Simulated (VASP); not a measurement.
# ZrGe (P6_3/mmc) in VASP: single point with PBEsol

Aim: the single point of ZrGe with PBEsol.

Program: VASP 6.6.1. These are calculated values, not measurements. Logs are shortened: lines on timing, memory, paths and dates and some standing lists are left out, and cuts for length are marked.

### 1 The cell of the first run

The structure is hexagonal, space group P6_3/mmc (No. 194). The conventional cell has a = 3.864 Å, b = 3.864 Å, c = 5.939 Å, α = 90.00°, β = 90.00°, γ = 120.00°. Within 3.5 Å of Zr (site symmetry -6m2) lie 6 Ge at 2.68 Å. Within 3.5 Å of Ge (site symmetry -3m) lie 6 Zr at 2.68 Å and 2 Ge at 2.97 Å.

### 2 Single point, PBEsol (C replaced by Ge, lengths x 1.105, strained)

INCAR

```
SYSTEM = ZrGe
PREC = Accurate ; ENCUT = 520
EDIFF = 1E-6 ; ISMEAR = 0
SIGMA = 0.1 ; LREAL = .FALSE.
LASPH = .TRUE. ; NELM = 100
ALGO = Normal ; ISIF = 2
LWAVE = .FALSE. ; LCHARG = .FALSE.
GGA = PS ; NBANDS = 34
```

KPOINTS

```
Automatic mesh
0
G
  12 12 8
  0 0 0
```

POSCAR

```
ZrGe
1.0
    3.8639708818      0.0000000000      0.0000000000
   -1.9319854409      3.3462969431      0.0000000000
    0.0000000000      0.0000000000      5.9393571823
Zr Ge
2 2
Direct
    0.3333333300      0.6666666700      0.2500000000
    0.6666666700      0.3333333300      0.7500000000
    0.0000000000      0.0000000000      0.0000000000
    0.0000000000      0.0000000000      0.5000000000
```

Potentials or basis: VASP PAW PBE potentials, release 64 (Zr_sv, Ge_d).

The run is started by

```console
> cat potpaw_PBE.64/Zr_sv/POTCAR potpaw_PBE.64/Ge_d/POTCAR > POTCAR
> mpirun -np 1 vasp_std > vasp.out
```

OUTCAR:

```text
SYSTEM = ZrGe
   PREC = Accurate
   ENCUT = 520
   EDIFF = 1E-6
   ISMEAR = 0
   LREAL = .FALSE.
   LASPH = .TRUE.
   NELM = 100
   ISIF = 2
   GGA = PS

 ion  position               nearest neighbor table
   1  0.333  0.667  0.250-   3 2.68   4 2.68   3 2.68   4 2.68   3 2.68   4 2.68   2 3.71   2 3.71
                             2 3.71   2 3.71   2 3.71   2 3.71
   2  0.667  0.333  0.750-   3 2.68   4 2.68   3 2.68   4 2.68   3 2.68   4 2.68   1 3.71   1 3.71
                             1 3.71   1 3.71   1 3.71   1 3.71
   3  0.000  0.000  0.000-   1 2.68   2 2.68   1 2.68   2 2.68   2 2.68   1 2.68
   4  0.000  0.000  0.500-   1 2.68   2 2.68   1 2.68   2 2.68   2 2.68   1 2.68

  LATTYP: Found a hexagonal cell.
 ALAT       =     3.8639708818
 C/A-ratio  =     1.5371123034

  Lattice vectors:

 A1 = (   3.8639708818,   0.0000000000,   0.0000000000)
 A2 = (  -1.9319854409,   3.3462969431,   0.0000000000)
 A3 = (   0.0000000000,   0.0000000000,   5.9393571823)

Analysis of symmetry for initial positions (statically):
[... 35 lines left out ...]
                                     Primitive cell

  volume of cell :      76.7959

  direct lattice vectors                    reciprocal lattice vectors
     3.863970882  0.000000000  0.000000000     0.258801122  0.149418898  0.000000000
    -1.931985441  3.346296943  0.000000000     0.000000000  0.298837795  0.000000000
     0.000000000  0.000000000  5.939357182     0.000000000  0.000000000  0.168368389

  length of vectors
     3.863970882  3.863970882  5.939357182     0.298837795  0.298837795  0.168368389

  position of ions in fractional coordinates (direct lattice)
     0.333333330  0.666666670  0.250000000
     0.666666670  0.333333330  0.750000000
     0.000000000  0.000000000  0.000000000
     0.000000000  0.000000000  0.500000000

  ion indices of the primitive-cell ions
   primitive index   ion index
                 1           1
                 2           2
                 3           3
                 4           4

----------------------------------------------------------------------------------------

 KPOINTS: Automatic mesh

Automatic generation of k-mesh.
 Grid dimensions read from file:
 generate k-points for:   12   12    8

 Generating k-lattice:

  Cartesian coordinates                     Fractional coordinates (reciprocal lattice)
     0.021566760  0.012451575  0.000000000     0.083333333 -0.000000000  0.000000000
     0.000000000  0.024903150  0.000000000     0.000000000  0.083333333  0.000000000
     0.000000000  0.000000000  0.021046049     0.000000000  0.000000000  0.125000000

  Length of vectors
     0.024903150  0.024903150  0.021046049

  Shift w.r.t. Gamma in fractional coordinates (k-lattice)
     0.000000000  0.000000000  0.000000000

 Subroutine IBZKPT returns following result:
 ===========================================

 Found     95 irreducible k-points:

 Following reciprocal coordinates:
            Coordinates               Weight
  0.000000  0.000000  0.000000      1.000000
  0.083333 -0.000000  0.000000      6.000000
  0.166667  0.000000  0.000000      6.000000
  0.250000 -0.000000  0.000000      6.000000
  0.333333  0.000000  0.000000      6.000000
  0.416667 -0.000000  0.000000      6.000000
[... 16 lines left out ...]
  0.250000 -0.000000  0.125000     12.000000
  0.333333  0.000000  0.125000     12.000000
 [... further k-points ...]
   k-points           NKPTS =     95   k-points in BZ     NKDIM =     95   number of bands    NBANDS=     34
   number of dos      NEDOS =    301   number of ions     NIONS =      4
   total plane-waves  NPLWV =  43200
   dimension x,y,z NGX =    30 NGY =   30 NGZ =   48
   dimension x,y,z NGXF=    60 NGYF=   60 NGZF=   96
   ions per type =               2   2
   NGX,Y,Z   is equivalent  to a cutoff of  12.91, 12.91, 13.44 a.u.
   NGXF,Y,Z  is equivalent  to a cutoff of  25.81, 25.81, 26.87 a.u.
 SYSTEM =  ZrGe
   PREC   = accura    normal or accurate (medium, high low for compatibility)
   ISTART =      0    job   : 0-new  1-cont  2-samecut
   ICHARG =      2    charge: 1-file 2-atom 10-const
   ISPIN  =      1    spin polarized calculation?
   LNONCOLLINEAR =      F non collinear calculations
   LSORBIT =      F    spin-orbit coupling
   LASPH  =      T    aspherical Exc in radial PAW
   ENCUT  =  520.0 eV  38.22 Ry    6.18 a.u.   7.18  7.18 11.04*2*pi/ulx,y,z
   NELM   =    100;   NELMIN=  2; NELMDL= -5     # of ELM steps
   EDIFF  = 0.1E-05   stopping-criterion for ELM
   LREAL  =      F    real-space projection
   EDIFFG = 0.1E-04   stopping-criterion for IOM
   NSW    =      0    number of steps for IOM
   IBRION =     -1    ionic relax: 0-MD 1-quasi-New 2-CG
   NFREE  =      0    steps in history (QN), initial steepest desc. (CG)
   ISIF   =      2    stress and relaxation
   ISYM   =      2    0-nonsym 1-usesym 2-fastsym
   POTIM  = 0.5000    time-step for ionic-motion
   TEBEG  =    0.0;   TEEND  =   0.0 temperature during run
   PSTRESS=    0.0 pullay stress
   NELECT =      52.0000    total number of electrons
   NUPDOWN=      -1.0000    fix difference up-down
   EMIN   =  10.00;   EMAX   =-10.00  energy-range for DOS
   EFERMI =   0.00;   METHOD = LEGACY
   ISMEAR =     0;   SIGMA  =   0.10  broadening in eV -4-tet -1-fermi 0-gaus
   EFERMI_NEDOS =   21; number of points for ismear=-14 and -15
   IALGO  =     38    algorithm
   IMIX   =      4    mixing-type and parameters
     AMIX     =   0.40;   BMIX     =  1.00
     AMIX_MAG =   1.60;   BMIX_MAG =  1.00
  volume/ion in A,a.u.               =      19.20       129.56
  Fermi-wavevector in a.u.,A,eV,Ry     =   1.437573  2.716620 28.118035  2.066617
  Thomas-Fermi vector in A             =   2.556636
   LORBIT       =      0    0 simple, 1 ext, 2 COOP (PROOUT), +10 PAW based schemes
   GGA     = PS    functional components
   LHFCALC =     F    Hartree Fock is set to
   AEXX    =    0.0000 exact exchange contribution
   IVDW    =     0    specifies the selected vdW correction
   LEPSILON=     F    determine dielectric tensor
   LRPA    =     F    only Hartree local field effects (RPA)
 non-spin polarized calculation
 Gauss-broadening in eV      SIGMA  =   0.10
  energy-cutoff  :      520.00
  volume of cell :       76.80
 maximum number of plane-waves:      2097
 NGX is ok and might be reduce to    30
   NGX = 15   NGY = 15   NGZ = 23

 number of electron      51.9999971 magnetization

 Free energy of the ion-electron system (eV)
  ---------------------------------------------------
  ext. energy  EPLUGINS =         0.00000000
  ---------------------------------------------------
  free energy    TOTEN  =       -31.10324427 eV

  energy without entropy =      -31.09794641  energy(sigma->0) =      -31.10059534

 E-fermi :   8.6975     XC(G=0): -11.6536

 val. band max:        8.6913009559   @ k =   0.3333   0.2500   0.1250
 cond. band min:       8.6990528334   @ k =   0.3333   0.3333   0.2500
 fundamental gap:      0.0077518775
 Fermi energy:         8.6975017283

 k-point     1 :       0.0000    0.0000    0.0000
  band No.  band energies     occupation
      1     -40.2052      2.00000
      2     -40.1804      2.00000
      3     -18.4673      2.00000
      4     -18.3389      2.00000
      5     -18.3389      2.00000
      6     -18.2483      2.00000
[... 26 lines left out ...]
     33      13.3890      0.00000
     34      15.2897      0.00000

 k-point     2 :       0.0833   -0.0000    0.0000
  band No.  band energies     occupation
      1     -40.2041      2.00000
      2     -40.1801      2.00000
      3     -18.4604      2.00000
      4     -18.3432      2.00000
      5     -18.3397      2.00000
      6     -18.2632      2.00000
[... 26 lines left out ...]
     33      13.5811      0.00000
     34      14.6497      0.00000

 k-point     3 :       0.1667    0.0000    0.0000
  band No.  band energies     occupation
      1     -40.2012      2.00000
      2     -40.1795      2.00000
      3     -18.4410      2.00000
      4     -18.3558      2.00000
      5     -18.3418      2.00000
      6     -18.3028      2.00000
[... 26 lines left out ...]
     33      13.8126      0.00000
     34      14.1779      0.00000

 k-point     4 :       0.2500   -0.0000    0.0000
  band No.  band energies     occupation
      1     -40.1969      2.00000
      2     -40.1789      2.00000
      3     -18.4126      2.00000
      4     -18.3793      2.00000
      5     -18.3497      2.00000
      6     -18.3439      2.00000
[... 26 lines left out ...]
     33      13.1222      0.00000
     34      13.2225      0.00000

 k-point     5 :       0.3333    0.0000    0.0000
  band No.  band energies     occupation
      1     -40.1923      2.00000
      2     -40.1787      2.00000
      3     -18.4226      2.00000
      4     -18.3800      2.00000
      5     -18.3760      2.00000
      6     -18.3447      2.00000
[... 621 lines left out ...]
 k-point    22 :       0.1667    0.0000    0.1250
  band No.  band energies     occupation
      1     -40.2004      2.00000
      2     -40.1804      2.00000
      3     -18.4362      2.00000
      4     -18.3494      2.00000
      5     -18.3389      2.00000
      6     -18.3084      2.00000
[... 26 lines left out ...]
     33      13.4727      0.00000
     34      13.9480      0.00000

 k-point    23 :       0.2500   -0.0000    0.1250
  band No.  band energies     occupation
      1     -40.1963      2.00000
      2     -40.1796      2.00000
      3     -18.4192      2.00000
      4     -18.3681      2.00000
      5     -18.3515      2.00000
      6     -18.3415      2.00000
[... 26 lines left out ...]
     33      13.2230      0.00000
     34      13.4151      0.00000

 k-point    24 :       0.3333    0.0000    0.1250
  band No.  band energies     occupation
      1     -40.1918      2.00000
      2     -40.1792      2.00000
      3     -18.4304      2.00000
      4     -18.3932      2.00000
      5     -18.3546      2.00000
      6     -18.3428      2.00000
[... 26 lines left out ...]
     33      12.7918      0.00000
     34      13.0107      0.00000

 [... further k-points ...]
[... 5 lines left out ...]
  --------------------------------------------------------------------------------------
  -------------------------------------------------------------------------------------
  Total        3.6188905      3.6188905     -0.4595949      0.0000000      0.0000000      0.0000000
  in kB       75.5002268     75.5002268     -9.5884420      0.0000000      0.0000000      0.0000000
  external PRESSURE =      47.1373372 kB  Pullay stress =       0.0000000 kB

 VOLUME and BASIS-vectors are now :
 -----------------------------------------------------------------------------
  energy-cutoff  :      520.00
  volume of cell :       76.80
      direct lattice vectors                 reciprocal lattice vectors
     3.863970882  0.000000000  0.000000000     0.258801122  0.149418898  0.000000000
    -1.931985441  3.346296943  0.000000000     0.000000000  0.298837795  0.000000000
     0.000000000  0.000000000  5.939357182     0.000000000  0.000000000  0.168368389

 POSITION                                       TOTAL-FORCE (eV/Angst)
 -----------------------------------------------------------------------------------
     -0.00000      2.23086      1.48484         0.000000     -0.000000      0.000000
      1.93199      1.11543      4.45452         0.000000      0.000000      0.000000
      0.00000      0.00000      0.00000        -0.000000      0.000000      0.000000
      0.00000      0.00000      2.96968        -0.000000      0.000000      0.000000
 -----------------------------------------------------------------------------------
    total drift:                               -0.000016      0.000009     -0.000000

  FREE ENERGIE OF THE ION-ELECTRON SYSTEM (eV)
  ---------------------------------------------------
  free  energy   TOTEN  =       -31.1032442731 eV

  energy  without entropy=      -31.0979464091  energy(sigma->0) =      -31.10059534
```

Run time: 2.6 min. Hardware: 1 thread of Intel Xeon Platinum 8488C (Sapphire Rapids), shared host; peak memory 0.34 GiB.

Results:

```
Free energy            : -31.1032 eV
Pressure               : 4.7 GPa
Band gap on the k mesh : zero (band 26 reaches 9.33 eV, above the bottom of band 27 at 8.50 eV)
```

Stress tensor (GPa, compression positive):
```
 7.55  0.00  0.00
 0.00  7.55  0.00
 0.00  0.00 -0.96
```

Caveat: the cell differs from its parent crystal (C replaced by Ge, lengths x 1.105, strained); the PAW data sets were made with another functional, which shifts forces and pressure a little.
